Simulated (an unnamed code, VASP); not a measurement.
**Cross-check of NaH (Fm-3m) between VASP and the unnamed code**

One calculation is typed for both programs; each brings its own data sets. How far apart do they land? The cell is taken from a series of runs on this material, whose earlier steps may have relaxed, scaled, displaced or heated it; both programs get it as it stands.

Calculated with the unnamed code; plane waves, with VASP 6.6.1 beside it; PBEsol.

## (1) Starting point

It takes space group Fm-3m (No. 225, cubic). Conventional cell: a = 4.773 Å, b = 4.773 Å, c = 4.773 Å, α = 90.00°, β = 90.00°, γ = 90.00°. Na has 6 H at 2.39 Å nearest. H has 6 Na at 2.39 Å nearest. Farther neighbours are not listed.

Structure file:

```cif
data_structure
_symmetry_space_group_name_H-M 'Fm-3m'
_symmetry_Int_Tables_number 225
_cell_length_a 4.7728
_cell_length_b 4.7728
_cell_length_c 4.7728
_cell_angle_alpha 90.000
_cell_angle_beta 90.000
_cell_angle_gamma 90.000
_cell_volume 108.73
loop_
_atom_site_label
_atom_site_type_symbol
_atom_site_symmetry_multiplicity
_atom_site_Wyckoff_symbol
_atom_site_fract_x
_atom_site_fract_y
_atom_site_fract_z
_atom_site_occupancy
Na1 Na 4 a 0.00000 0.00000 0.00000 1
H1 H 4 b 0.50000 0.00000 0.00000 1
```

## (2) the unnamed code: relaxation of cell and atoms, PBEsol

The unnamed code runs on its PAW soft_1 files.

The relaxed volume is the usual yardstick between codes: in a stiff, nearly cubic crystal its relative difference is about their pressure difference at one cell divided by the bulk modulus.

Contents of input.yaml:

```yaml
crystal:
  lattice:
    - [0.0, 2.3864217, 2.3864217]
    - [2.3864217, 0.0, 2.3864217]
    - [2.3864217, 2.3864217, 0.0]
  atoms:
    - { symbol: Na, position: [0.0, 0.0, 0.0] }
    - { symbol: H, position: [0.5, 0.5, 0.5] }
basis:
  ecutwfc: 420
  xc_grid: 2
hamiltonian:
  xc: pbesol
  pseudopotentials: { kind: paw, paw: { folder: soft_1 }, xc_functional: pbe }
kpoints:
  mp_grid: { grid: [10, 10, 10] }
scf:
  occupations: { method: fermi_dirac, width: 0.01 }
  max_iter: 150
output:
  forces: true
  stress: true
relax:
  f_tol: 0.01
  max_steps: 60
  cell: {}
checkpoint:
  write: "../pbesol.run"
  compress: false
  write_wavefunctions: false
  write_every: 100000
```

Run with:

```console
$ dft run input.yaml --threads 4 --pin off --max-ram 15073MiB --backend cpu --events-out ev --progress --plain --runs-dir out
```

Numbers of over 12 decimals in the logs are rounded to 6 here.

What it wrote:

```text
Engine: dft, aarch64-unknown-linux-gnu
Pseudopotentials: kind: paw
Pseudopotential: Na, paw, valence charge 9, recommended cutoff 420 eV (normal), soft_1/Na.paw
Pseudopotential: H, paw, valence charge 1, recommended cutoff 420 eV (normal), soft_1/H.paw
Functional definition: PBEsol
  exchange = pbesol_x
  correlation = pbesol_c
Crystal: 2 atoms, lattice volume = 27.181 Å³
Basis set: ecut = 420 eV, 531 PW (Γ), exchange–correlation on 48×48×48 points (8 copies of the dense FFT grid, shifted against one another)
Bands: 9, of which v1, the nominal top of the filled ones, is band 5 counted from 1 (4 counted from 0)
Symmetry: 48 space group operations
Space group: Fm-3m (ITA 225), of the structure as read, at distance tolerance 3.0e-5 Å
k-points: 47 of 1000
Non-local potential: Na, projectors of the file, l = 0: 3, l = 1: 2, l = 2: 1
Non-local potential: H, projectors of the file, l = 0: 2, l = 1: 1
PAW form: soft (Blöchl's): semilocal exchange-correlation on the pseudo side does not see the compensation charge
PAW frozen core: Na, regenerated for the run's functional, and the local potential with it (the file was generated under x = pbe(κ = 0.804, μ = 0.219515), c = pbe(β = 0.066725))
PAW one-centre angular grid: Na, 110 points (default); XC on 64 Gauss nodes
PAW one-centre angular grid: H, 110 points (default); XC on 64 Gauss nodes
Initial density: superposition of atomic densities (chi_scale 0.1, normalization cell, long waves kept (reshape's long-wave potential 0.00 eV rms))
Initial wavefunctions: pseudopotential atomic-orbital guess
Functional: x = pbesol(κ = 0.804, μ = 0.123457), c = pbesol(β = 0.046)
SCF iter   1: F=—  HF=-1492.165012 eV  |F-HF|=—  |Δ(HF+E_count)|=         —  Δρ=4.90e-2  dr2=7.53e-1  ethr=3.10e-3  ⟨swp⟩=6.0  Hψ=2837  notcnv=0
preconditioner: auto → none  [insulator: Δε(μ)=4.540 eV  Ē_g=26.104 eV  σ=0.010 eV  W_gap=1.00  n_scr=8 (ndim 8)  ℏωp=20.1 eV  f_vac=0.000  D(μ)=0.00/eV (n_scr^D=0)  ε∞_Penn≈1.6]
SCF iter   2: F=—  HF=-1491.918872 eV  |F-HF|=—  |Δ(HF+E_count)|=   2.46e-1  Δρ=1.12e-2  dr2=4.70e-2  ethr=3.10e-3  ⟨swp⟩=2.0  Hψ=987  notcnv=0
SCF iter   3: F=—  HF=-1491.910207 eV  |F-HF|=—  |Δ(HF+E_count)|=   8.66e-3  Δρ=2.61e-3  dr2=8.99e-4  ethr=4.70e-4  ⟨swp⟩=2.0  Hψ=654  notcnv=0
SCF iter   4: F=—  HF=-1491.911029 eV  |F-HF|=—  |Δ(HF+E_count)|=   8.22e-4  Δρ=6.49e-4  dr2=5.06e-5  ethr=8.99e-6  ⟨swp⟩=2.0  Hψ=658  notcnv=0
SCF iter   5: F=—  HF=-1491.911075 eV  |F-HF|=—  |Δ(HF+E_count)|=   4.61e-5  Δρ=2.06e-5  dr2=7.18e-8  ethr=1.00e-9  ⟨swp⟩=3.7  Hψ=1851  notcnv=0
SCF iter   6: F=-1491.911075 eV  HF=-1491.911075 eV  |F-HF|=4.50e-10  |Δ(HF+E_count)|=   7.89e-8  Δρ=3.59e-6  dr2=1.14e-9  ethr=7.18e-10  ⟨swp⟩=2.0  Hψ=1405  notcnv=0
SCF 1 converged in 6 iterations: F = -1491.911075 eV  dr2 = 1.14e-9
  greatest PAW one-centre occupation: 0.999 electrons in one spin orbital (limit 2), on the Na atom at site 0 (counted from 0), in its partial waves of l = 0
relax step   1: F+E_penalty+E_count = -1491.91107481 eV  Δ(F+E_penalty+E_count) = +0.000e0 eV  max|allowed force component| = 4.242e-31 eV/Å  Δτ_max = 0.0000 Å  P = +0.291 GPa  Ω = 27.181 Å³  (6 SCF iters, dr2 threshold 1.00e-7 eV, accepted)
[...]
relax step   2: F+E_penalty+E_count = -1491.91127396 eV  Δ(F+E_penalty+E_count) = -1.992e-4 eV  max|allowed force component| = 3.369e-31 eV/Å  Δτ_max = 0.0000 Å  P = +0.030 GPa  Ω = 27.468 Å³  energy of the carried Pulay correction = -8.594e-5 eV  (3 SCF iters, dr2 threshold 2.00e-7 eV, accepted)
[...]
relax step   3: F+E_penalty+E_count = -1491.91135920 eV  Δ(F+E_penalty+E_count) = -8.524e-5 eV  max|allowed force component| = 2.116e-31 eV/Å  Δτ_max = 0.0000 Å  P = +0.032 GPa  Ω = 27.468 Å³  stress off target by 3.23e-2 GPa  SCF on the basis re-selected at this cell (its energy is not comparable with the rows above)  (4 SCF iters)
basis re-selected at this cell: Δ(F+E_penalty+E_count) = -8.524e-5 eV, ΔP = +0.002 GPa vs the last step (what re-selecting the basis moved, of the pressure what is left beyond the Pulay correction that the steps carried, after the strain that the cell walked since its last selection, with what the two solves' SCF thresholds leave and, on support functions, any second-order correction that the steps lacked; it is no m [...]
SCF converged after 4 iterations
Free energy (F): -1491.911359 eV
Harris-Foulkes:  -1491.911359 eV  (|F-HF|=2.50e-12)
Internal energy: -1491.911359 eV  (E = F + TS)
E sigma→0 (E₀):  -1491.911359 eV
Fermi energy:    2.698153 eV
--- Per-component energies (eV) ---
  E_band       = -225.239884
  E_kinetic    = 126.232996
  E_local      = -1473.508771  (includes V_loc(G=0)·N_el)
  E_nonlocal   = 279.364713
  E_hartree    = 499.692968
  E_xc         = -45.161701
  E_vxc        = -58.506356  (∫ρ·V_xc dr)
  E_paw        = -283.949297  (= ΣΔE_a)
  E_vpaw       = -98.207698  (= ΣTr[D̂ρ^β])
  E_aug_tail   = -0.000747  (compensation charges beyond the density's cutoff)
  E_ewald      = -594.636214
  E_core_change = 0.054694  (= ΣΔE_core)
  E_smearing   = -0.000000  (= −TS)
  E_closure    = 0.000000  (closes the sum)
  Σ components = -1491.911359   (vs F -1491.911359, Δ=0.00e0)
--- Forces (eV/Å), atoms counted from 1 ---
  atom   1  Na    -0.00000000     0.00000000    -0.00000000
  atom   2  H      0.00000000     0.00000000     0.00000000
  max |Σ_I F_I| component: 3.66e-31 eV/Å
--- Stress (GPa, compression-positive) ---
        0.032336       0.000000       0.000000
        0.000000       0.032336       0.000000
        0.000000       0.000000       0.032336
  P = ⅓ Tr σ = 0.0323 GPa (0.323 kbar)
--- Relaxed structure (2 steps of the walk, 2 accepted, 1 SCFs on fresh bases) ---
  F+E_penalty+E_count = -1491.91135920 eV   max|allowed force component| = 2.116e-31 eV/Å   (the final SCF, on the basis selected at the relaxed cell)
  cell:  # Å, volume = 27.4685 Å³
    - [0, 2.394793, 2.394793]
    - [2.394793, 0, 2.394793]
    - [2.394793, 2.394793, 0]
  atoms:
    - { symbol: Na, position: [0, 0, 0] }
    - { symbol: H, position: [0.5, 0.5, 0.5] }
```

Run time: 0.82 s. Hardware: 4 threads of Arm Neoverse V1, shared host; peak memory 0.28 GiB.

## (3) VASP: relaxation of cell and atoms, PBEsol

The same cell, functional, mesh and smearing now go to VASP, with its own data sets.

Lines of VASP's logs that name or quote its potential files are left out.

Contents of INCAR:

```
SYSTEM = NaH
PREC = Accurate
ENCUT = 600
EDIFF = 1E-6
ISMEAR = -1
SIGMA = 0.01
LREAL = .False.
LASPH = .True.
NELM = 60
ALGO = Normal
ISIF = 3
LWAVE = .False.
LCHARG = .False.
GGA = PS
IBRION = 2
NSW = 80
EDIFFG = -0.01
```

Contents of POSCAR:

```
NaH
1.0
    0.0000000000      2.3864217000      2.3864217000
    2.3864217000      0.0000000000      2.3864217000
    2.3864217000      2.3864217000      0.0000000000
Na H
1 1
Direct
    0.0000000000      0.0000000000      0.0000000000
    0.5000000000      0.5000000000      0.5000000000
```

Contents of KPOINTS:

```
Automatic mesh
0
Gamma
  10 10 10
  0 0 0
```

The projector-augmented-wave data sets are Na_pv and H (PBE family, release 64).

Run with:

```console
$ mpirun -np 1 vasp_std > vasp.out
```

What it wrote:

```text
[banner, memory and clock lines left out]
POSCAR found type information on POSCAR NaH
 POSCAR found :  2 types and       2 ions
|                                                                             |
|                                                                             |
|     You enforced a specific xc type in the INCAR file but a different       |
|     [... a line on the potential file left out ...]
|     I HOPE YOU KNOW WHAT YOU ARE DOING!                                     |
|                                                                             |

 LDA part: xc-table for (Slater+PW92), standard interpolation
 POSCAR, INCAR and KPOINTS ok, starting setup
 FFT: planning ... GRIDC
 FFT: planning ... GRID_SOFT
 FFT: planning ... GRID
 WAVECAR not read
 entering main loop
N       E                     dE             d eps       ncg     rms          rms(c)
DAV:   1     0.187054116238E+02    0.18705E+02   -0.52402E+03   752   0.114E+03
DAV:   2    -0.501926754210E+01   -0.23725E+02   -0.23725E+02   824   0.138E+02
DAV:   3    -0.546426971037E+01   -0.44500E+00   -0.44500E+00   952   0.256E+01
DAV:   4    -0.546670377690E+01   -0.24341E-02   -0.24341E-02  1056   0.178E+00
DAV:   5    -0.546671019551E+01   -0.64186E-05   -0.64186E-05   928   0.634E-02    0.294E+00
DAV:   6    -0.516701952030E+01    0.29969E+00   -0.36597E-01   840   0.458E+00    0.136E+00
DAV:   7    -0.508351859482E+01    0.83501E-01   -0.32549E-01   840   0.314E+00    0.315E-01
DAV:   8    -0.508578395501E+01   -0.22654E-02   -0.65319E-03   760   0.132E+00    0.632E-02
DAV:   9    -0.508581328323E+01   -0.29328E-04   -0.73070E-04   896   0.412E-01    0.167E-02
DAV:  10    -0.508580040959E+01    0.12874E-04   -0.40433E-05   824   0.582E-02    0.252E-03
DAV:  11    -0.508580086641E+01   -0.45682E-06   -0.13632E-06   904   0.870E-03
   1 F= -.50858009E+01 E0= -.50858009E+01  d E =-.508580E+01
[...]
2 F= -.50859662E+01 E0= -.50859662E+01  d E =-.165327E-03
[...]
3 F= -.50860248E+01 E0= -.50860248E+01  d E =-.223891E-03
       N       E                     dE             d eps       ncg     rms          rms(c)
DAV:   1    -0.508655278097E+01   -0.52726E-03   -0.15158E-02   752   0.268E+00    0.147E-01
DAV:   2    -0.508621471276E+01    0.33807E-03   -0.37958E-04   752   0.430E-01    0.751E-02
DAV:   3    -0.508610997334E+01    0.10474E-03   -0.19233E-04   752   0.290E-01    0.710E-03
DAV:   4    -0.508610505006E+01    0.49233E-05   -0.73694E-06   816   0.617E-02    0.102E-03
DAV:   5    -0.508610500605E+01    0.44013E-07   -0.64859E-08   376   0.521E-03
   4 F= -.50861050E+01 E0= -.50861050E+01  d E =-.304140E-03
[... lines that VASP prints between these steps are left out, but for these:]
 ZBRENT: increasing intervall
 reached required accuracy - stopping structural energy minimisation
```

From OUTCAR (step 3):

```text
 ion  position               nearest neighbor table
   1  0.000  0.000  0.000-
   2  0.500  0.500  0.500-

----------------------------------------------------------------------------------------

  volume of cell :      27.1814

  direct lattice vectors                    reciprocal lattice vectors
     0.000000000  2.386421700  2.386421700    -0.209518712  0.209518712  0.209518712
     2.386421700  0.000000000  2.386421700     0.209518712 -0.209518712  0.209518712
     2.386421700  2.386421700  0.000000000     0.209518712  0.209518712 -0.209518712

 Following reciprocal coordinates:
            Coordinates               Weight
  0.000000  0.000000  0.000000      1.000000
  0.100000  0.000000  0.000000      8.000000
  0.200000  0.000000  0.000000      8.000000
  0.300000  0.000000  0.000000      8.000000
  0.400000  0.000000  0.000000      8.000000
  0.500000  0.000000  0.000000      4.000000
  0.100000  0.100000  0.000000      6.000000
  0.200000  0.100000  0.000000     24.000000
  0.300000  0.100000  0.000000     24.000000
  0.400000  0.100000  0.000000     24.000000
  0.500000  0.100000  0.000000     24.000000
 -0.400000  0.100000  0.000000     24.000000
 -0.300000  0.100000  0.000000     24.000000
 -0.200000  0.100000  0.000000     24.000000
 -0.100000  0.100000  0.000000     12.000000
  0.200000  0.200000  0.000000      6.000000
  0.300000  0.200000  0.000000     24.000000
  0.400000  0.200000  0.000000     24.000000
  0.500000  0.200000  0.000000     24.000000
 -0.400000  0.200000  0.000000     24.000000
 -0.300000  0.200000  0.000000     24.000000
 -0.200000  0.200000  0.000000     12.000000
  0.300000  0.300000  0.000000      6.000000
  0.400000  0.300000  0.000000     24.000000
 [... further k-points ...]
   k-points           NKPTS =     47   k-points in BZ     NKDIM =     47   number of bands    NBANDS=      8
   number of dos      NEDOS =    301   number of ions     NIONS =      2
   total plane-waves  NPLWV =  21952
[...]
2     -22.9573      2.00000
      3     -22.9573      2.00000
      4      -4.1097      2.00000
      5       7.3113      0.00000
      6      10.9683      0.00000
      7      13.3198      0.00000
      8      13.3198      0.00000

 k-point     4 :       0.3000    0.0000    0.0000
  band No.  band energies     occupation
      1     -23.0231      2.00000
      2     -22.9612      2.00000
      3     -22.9612      2.00000
      4      -3.3098      2.00000
      5       5.1857      0.00000
      6      10.2633      0.00000
      7      12.8081      0.00000
      8      12.8081      0.00000

 k-point     5 :       0.4000    0.0000    0.0000
  band No.  band energies     occupation
      1     -23.0494      2.00000
      2     -22.9644      2.00000
      3     -22.9644      2.00000
      4      -2.4030      2.00000
      5       3.3974      0.00000
      6       9.9249      0.00000
      7      12.5026      0.00000
      8      12.5026      0.00000

 k-point     6 :       0.5000    0.0000    0.0000
  band No.  band energies     occupation
      1     -23.0593      2.00000
      2     -22.9656      2.00000
      3     -22.9656      2.00000
      4      -1.9137      2.00000
      5       2.6069      0.00000
      6       9.8225      0.00000
      7      12.4012      0.00000
      8      12.4012      0.00000

 [... further k-points ...]

------------------------ aborting loop because EDIFF is reached ----------------------------------------

  FORCE on cell =-STRESS in cart. coord.  units (eV):
  Direction    XX          YY          ZZ          XY          YZ          ZX
  --------------------------------------------------------------------------------------
  augment    41.28066    41.28066    41.28066     0.00001     0.00001     0.00001
  -------------------------------------------------------------------------------------
  Total        0.0092397      0.0092397      0.0092397      0.0000000      0.0000000     -0.0000000
  in kB        0.5398451      0.5398451      0.5398451      0.0000000      0.0000000     -0.0000000
  external PRESSURE =       0.5398451 kB  Pullay stress =       0.0000000 kB

 VOLUME and BASIS-vectors are now :
 -----------------------------------------------------------------------------
  energy-cutoff  :      600.00
  volume of cell :       27.42
      direct lattice vectors                 reciprocal lattice vectors
    -0.000000000  2.393442639  2.393442639    -0.208904108  0.208904108  0.208904108
     2.393442639 -0.000000000  2.393442639     0.208904108 -0.208904108  0.208904108
     2.393442639  2.393442639  0.000000000     0.208904108  0.208904108 -0.208904108

 POSITION                                       TOTAL-FORCE (eV/Angst)
 -----------------------------------------------------------------------------------
      2.39344     -0.00000      2.39344        -0.000000      0.000000      0.000000
      2.39344      2.39344      2.39344         0.000000     -0.000000     -0.000000
 -----------------------------------------------------------------------------------
    total drift:                                0.000000     -0.000000      0.000000

  FREE ENERGIE OF THE ION-ELECTRON SYSTEM (eV)
  ---------------------------------------------------
  free  energy   TOTEN  =        -5.0861050060 eV

  energy  without entropy=       -5.0861050060  energy(sigma->0) =       -5.08610501

 reached required accuracy - stopping structural energy minimisation

[... 18 further parts left out ...]
```

CONTCAR:

```
NaH
   1.00000000000000
    -0.0000000000000000    2.3934426393337653    2.3934426393337653
     2.3934426393337653   -0.0000000000000000    2.3934426393337653
     2.3934426393337653    2.3934426393337653    0.0000000000000000
  Na              H
     1     1
Direct
     0.0000000000000000    1.0000000000000000    0.0000000000000000
     0.5000000000000000    0.5000000000000000    0.5000000000000000
```

## (4) Comparison

Known differences besides the potentials themselves: the data sets hold 10 valence electrons in the unnamed code (on its PAW soft_1 files) and 8 in VASP; the cutoff is 420 eV in the unnamed code and 600 eV in VASP; the unnamed code makes its cores anew for this functional, VASP keeps those of its PBE data sets; the unnamed code adds a Pulay correction to the stress that steers its cell, VASP none. Total energies have different zeros and are not compared.

Compared:

| quantity | unnamed code | VASP | difference |
| --- | --- | --- | --- |
| volume (Å³) | 27.47 | 27.42 | +0.17 % |
| edge a after relaxation, in the typed setting (Å) | 3.387 | 3.385 | +0.06 % |

## (5) Results

| Item | Value |
| --- | --- |
| difference in volume (relaxation of cell and atoms, PBEsol) | 0.17 % |

The difference in volume is 0.17 % (relaxation of cell and atoms, PBEsol), within the 1.2 % picked in this series as the mark of a large difference, as far as the stopping tolerances let one tell. The data sets hold unlike numbers of valence electrons (10 in the unnamed code and 8 in VASP), so part of the differences may come from the potentials. Such differences can come from data sets, numerical settings and the points named under the comparisons, not from the functional's error against experiment.

[Lines on the potential files, build, host, timing and source positions are cut from VASP's logs without a mark.]

[Logs are printed without paths, hosts, clocks, repeated set-up lines and the standing remarks that a program may print on its own settings, such as how far it seeks lower states.]

[Hosts, paths, dates, database ids (printed as entryN), source tags and the programs' standing remarks are cut or masked in the printed files.]

[VASP runs that did not converge can be left out without a line of their own.]
